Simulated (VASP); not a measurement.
# CuPd (Pm-3m) in VASP: elastic constants with PBEsol

Aim: the elastic constants of CuPd with PBEsol.

All numbers are computed with VASP 6.6.1; they aren't measurements. Logs are shortened: lines on timing, memory, paths and dates and some standing lists are left out, and cuts for length are marked.

## Step 1: The cell of the first run

The structure is cubic, space group Pm-3m (No. 221). Conventional cell: a = 2.962 Å, b = 2.962 Å, c = 2.962 Å, α = 90.00°, β = 90.00°, γ = 90.00°. Within 3.4 Å of Cu (site symmetry m-3m) lie 8 Pd at 2.56 Å and 6 Cu at 2.96 Å. Within 3.4 Å of Pd (site symmetry m-3m) lie 8 Cu at 2.56 Å and 6 Pd at 2.96 Å.

## Step 2: Elastic constants, PBEsol

Input file INCAR:

```
ALGO = Normal ; EDIFF = 1E-8
ENCUT = 600 ; GGA = PS
IBRION = 6 ; ISIF = 3
ISMEAR = -1 ; LASPH = T
LCHARG = F ; LREAL = F
LWAVE = F ; NELM = 80
NFREE = 2 ; NSW = 1
POTIM = 0.015 ; PREC = Accurate
SIGMA = 0.1
```

Input file KPOINTS:

```
k-points
0
Gamma
  16 16 16
```

Input file POSCAR:

```
CuPd
1.0
    2.9617297411      0.0000000000      0.0000000000
    0.0000000000      2.9617297411      0.0000000000
    0.0000000000      0.0000000000      2.9617297411
Cu Pd
1 1
Direct
    0.0000000000      0.0000000000      0.0000000000
    0.5000000000      0.5000000000      0.5000000000
```

Potentials or basis: VASP PAW PBE potentials, release 64 (Cu, Pd).

Started as:

```sh
$ cat potpaw_PBE.64/Cu/POTCAR potpaw_PBE.64/Pd/POTCAR > POTCAR
$ mpirun -np 1 vasp_std > vasp.out
```

OUTCAR:

```text
EDIFF = 1E-8
   ENCUT = 600
   GGA = PS
   IBRION = 6
   ISIF = 3
   ISMEAR = -1
   LASPH = T
   LREAL = F
   NELM = 80
   NFREE = 2
   NSW = 1
   POTIM = 0.015
   PREC = Accurate

 ion  position               nearest neighbor table
   1  0.000  0.000  0.000-   2 2.56   2 2.56   2 2.56   2 2.56   2 2.56   2 2.56   2 2.56   2 2.56

   2  0.500  0.500  0.500-   1 2.56   1 2.56   1 2.56   1 2.56   1 2.56   1 2.56   1 2.56   1 2.56

  LATTYP: Found a simple cubic cell.
 ALAT       =     2.9617297411

  Lattice vectors:

 A1 = (   2.9617297411,   0.0000000000,   0.0000000000)
 A2 = (   0.0000000000,   2.9617297411,   0.0000000000)
 A3 = (   0.0000000000,   0.0000000000,   2.9617297411)

Analysis of symmetry for initial positions (statically):
=====================================================================
 Subroutine PRICEL returns:
 Original cell was already a primitive cell.

 Routine SETGRP: Setting up the symmetry group for a
 simple cubic supercell.

 Subroutine GETGRP returns: Found 48 space group operations
 (whereof 48 operations were pure point group operations)
 out of a pool of 48 trial point group operations.

The static configuration has the point symmetry O_h .

Analysis of symmetry for dynamics (positions and initial velocities):
=====================================================================
 Subroutine PRICEL returns:
 Original cell was already a primitive cell.

 Routine SETGRP: Setting up the symmetry group for a
 simple cubic supercell.

 Subroutine GETGRP returns: Found 48 space group operations
 (whereof 48 operations were pure point group operations)
 out of a pool of 48 trial point group operations.

The dynamic configuration has the point symmetry O_h .

 Subroutine INISYM returns: Found 48 space group operations
 (whereof 48 operations are pure point group operations),
 and found     1 'primitive' translations

----------------------------------------------------------------------------------------

                                     Primitive cell

  volume of cell :      25.9798

  direct lattice vectors                    reciprocal lattice vectors
     2.961729741  0.000000000  0.000000000     0.337640530  0.000000000  0.000000000
     0.000000000  2.961729741  0.000000000     0.000000000  0.337640530  0.000000000
     0.000000000  0.000000000  2.961729741     0.000000000  0.000000000  0.337640530

  length of vectors
     2.961729741  2.961729741  2.961729741     0.337640530  0.337640530  0.337640530

  position of ions in fractional coordinates (direct lattice)
     0.000000000  0.000000000  0.000000000
     0.500000000  0.500000000  0.500000000

  ion indices of the primitive-cell ions
   primitive index   ion index
                 1           1
                 2           2

----------------------------------------------------------------------------------------

 KPOINTS: k-points

Automatic generation of k-mesh.
 Grid dimensions read from file:
 generate k-points for:   16   16   16
[... 109 lines left out ...]
  ext. energy  EPLUGINS =         0.00000000
  ---------------------------------------------------
  free energy    TOTEN  =       -10.51843003 eV

  energy without entropy =      -10.47094496  energy(sigma->0) =      -10.49468750

------------------------ aborting loop because EDIFF is reached ----------------------------------------

  FORCE on cell =-STRESS in cart. coord.  units (eV):
  Direction    XX          YY          ZZ          XY          YZ          ZX
  --------------------------------------------------------------------------------------
  -------------------------------------------------------------------------------------
  Total        0.0408194      0.0408194      0.0408194     -0.0000000      0.0000000      0.0000000
  in kB        2.5173354      2.5173354      2.5173354     -0.0000000      0.0000000      0.0000000
  external PRESSURE =       2.5173354 kB  Pullay stress =       0.0000000 kB
[... 89 lines left out ...]
  FREE ENERGIE OF THE ION-ELECTRON SYSTEM (eV)
  ---------------------------------------------------
  free  energy   TOTEN  =       -10.5139261197 eV

  energy  without entropy=      -10.4667342165  energy(sigma->0) =      -10.49033017

[... ionic steps 4 to 14 ...]

--------------------------------------- Ionic step       15  -------------------------------------------

 number of electron      21.0000016 magnetization

------------------------ aborting loop because EDIFF is reached ----------------------------------------
[... 67 lines left out ...]
--------------------------------------- Ionic step       17  -------------------------------------------

 number of electron      21.0000021 magnetization

 Free energy of the ion-electron system (eV)
  ---------------------------------------------------
  ext. energy  EPLUGINS =         0.00000000
  ---------------------------------------------------
  free energy    TOTEN  =       -10.51760562 eV

  energy without entropy =      -10.47013254  energy(sigma->0) =      -10.49386908

 E-fermi :   8.6177     XC(G=0): -13.2902

 val. band max:        8.6006878994   @ k =   0.5000   0.1250   0.1250
 cond. band min:       8.6228226426   @ k =   0.5000   0.2500   0.0000
 fundamental gap:      0.0221347432
 Fermi energy:         8.6177452267

 k-point     1 :       0.0000    0.0000    0.0000
  band No.  band energies     occupation
      1       0.5628      2.00000
      2       3.8624      2.00000
      3       3.8633      2.00000
      4       6.0437      2.00000
      5       6.0447      2.00000
      6       6.0447      2.00000
      7       7.4231      1.99999
      8       7.4243      1.99999
      9       8.4350      1.72294
     10       8.4350      1.72294
     11       8.4359      1.72078
     12      17.5869      0.00000
     13      17.5869      0.00000
     14      17.5887      0.00000
[... 377 lines left out ...]
      1       4.0322      2.00000
      2       4.2626      2.00000
      3       5.2808      2.00000
      4       5.8845      2.00000
      5       5.9394      2.00000
      6       6.1646      2.00000
      7       6.7086      2.00000
      8       6.7750      2.00000
      9       7.3652      1.99999
     10       7.8189      1.99932
     11       8.1241      1.98574
     12       9.7394      0.00003
     13      21.1803      0.00000
     14      22.2543      0.00000

 [... further k-points ...]
[... 5 lines left out ...]
  --------------------------------------------------------------------------------------
  -------------------------------------------------------------------------------------
  Total        0.0398766      0.0433533      0.0433533      0.0000000      0.0000000      0.0000000
  in kB        2.4591927      2.6736027      2.6736027      0.0000000      0.0000000      0.0000000
  external PRESSURE =       2.6021327 kB  Pullay stress =       0.0000000 kB
[... 17 lines left out ...]
  FREE ENERGIE OF THE ION-ELECTRON SYSTEM (eV)
  ---------------------------------------------------
  free  energy   TOTEN  =       -10.5176056210 eV

  energy  without entropy=      -10.4701325445  energy(sigma->0) =      -10.49386908

 INTERNAL STRAIN TENSORS FROM STRAINED CELLS
 ============================================

 INTERNAL STRAIN TENSOR FOR ION    1 for displacements in x,y,z  (eV/Angst):
          X           Y           Z          XY          YZ          ZX
  --------------------------------------------------------------------------------
  x     0.00000     0.00000     0.00000     0.00000     0.00000    -0.00000
  y     0.00000     0.00000     0.00000     0.00000     0.00000     0.00000
  z     0.00000     0.00000     0.00000     0.00000     0.00000     0.00000

 INTERNAL STRAIN TENSORS FROM DISPLACED ATOMS
 ============================================

 INTERNAL STRAIN TENSOR FOR ION    1 for displacements in x,y,z  (eV/Angst):
          X           Y           Z          XY          YZ          ZX
  --------------------------------------------------------------------------------
  x     0.00000     0.00000     0.00000     0.00000     0.00000     0.00000
  y     0.00000     0.00000     0.00000     0.00000     0.00000     0.00000
  z     0.00000     0.00000     0.00000     0.00000     0.00000     0.00000

 INTERNAL STRAIN TENSOR FOR ION    2 for displacements in x,y,z  (eV/Angst):
          X           Y           Z          XY          YZ          ZX
  --------------------------------------------------------------------------------
  x     0.00000     0.00000     0.00000     0.00000     0.00000     0.00000
  y     0.00000     0.00000     0.00000     0.00000     0.00000     0.00000
  z     0.00000     0.00000     0.00000     0.00000     0.00000     0.00000

 Eigenvectors and eigenvalues of the dynamical matrix
 ----------------------------------------------------

   1 f  =    6.715906 THz    42.197283 2PiTHz  224.018516 cm-1    27.774744 meV
             X         Y         Z           dx          dy          dz
      0.000000  0.000000  0.000000     0.791472   -0.000039    0.000000
      1.480865  1.480865  1.480865    -0.611205    0.000030    0.000000
[... 21 lines left out ...]
   6 f/i=    0.002101 THz     0.013199 2PiTHz    0.070071 cm-1     0.008688 meV
             X         Y         Z           dx          dy          dz
      0.000000  0.000000  0.000000    -0.567182   -0.227765   -0.000000
      1.480865  1.480865  1.480865    -0.734464   -0.294941    0.000000

--------------------------------------------------------------------------------------------------------

 ELASTIC MODULI CONTR FROM IONIC RELAXATION (kBar)
 Direction    XX          YY          ZZ          XY          YZ          ZX
 --------------------------------------------------------------------------------
 XX           0.0000      0.0000      0.0000      0.0000      0.0000      0.0000
 YY           0.0000      0.0000      0.0000      0.0000      0.0000      0.0000
 ZZ           0.0000      0.0000      0.0000      0.0000      0.0000      0.0000
 XY           0.0000      0.0000      0.0000      0.0000      0.0000      0.0000
 YZ           0.0000      0.0000      0.0000      0.0000      0.0000      0.0000
 ZX           0.0000      0.0000      0.0000      0.0000      0.0000      0.0000
 --------------------------------------------------------------------------------

 TOTAL ELASTIC MODULI (kBar)
 Direction    XX          YY          ZZ          XY          YZ          ZX
 --------------------------------------------------------------------------------
 XX        2059.2747   1747.3619   1747.3619      0.0000     -0.0000     -0.0000
 YY        1747.3619   2059.2747   1747.3619     -0.0000     -0.0000      0.0000
 ZZ        1747.3619   1747.3619   2059.2747      0.0000      0.0000      0.0000
 XY           0.0000     -0.0000      0.0000   1097.1078      0.0000      0.0000
 YZ          -0.0000     -0.0000      0.0000      0.0000   1097.1078      0.0000
 ZX          -0.0000      0.0000      0.0000      0.0000      0.0000   1097.1078
 --------------------------------------------------------------------------------
```

It took 50 min on 1 thread of Intel Xeon 8259CL, shared host; peak memory 1 GiB.

Results:

| Property | Result |
| --- | --- |
| Elastic constants C11, C12, C44 | 206, 175, 110 GPa |
| Voigt bulk modulus | 185 GPa |
| Highest phonon frequency at Γ | 224 cm⁻¹ |

Phonon frequencies in cm⁻¹ (negative: imaginary):
```csv
q point,frequencies
"(0.000, 0.000, 0.000)",0 0 0 224 224 224
```

Elastic tensor in Voigt notation (GPa, in the Cartesian axes of the cell as first typed):
```
206 175 175   0   0   0
175 206 175   0   0   0
175 175 206   0   0   0
  0   0   0 110   0   0
  0   0   0   0 110   0
  0   0   0   0   0 110
```

Clamped-ion elastic tensor (GPa):
```
206 175 175   0   0   0
175 206 175   0   0   0
175 175 206   0   0   0
  0   0   0 110   0   0
  0   0   0   0 110   0
  0   0   0   0   0 110
```

Caveat: the PAW data sets were made with another functional, which shifts forces and pressure a little.
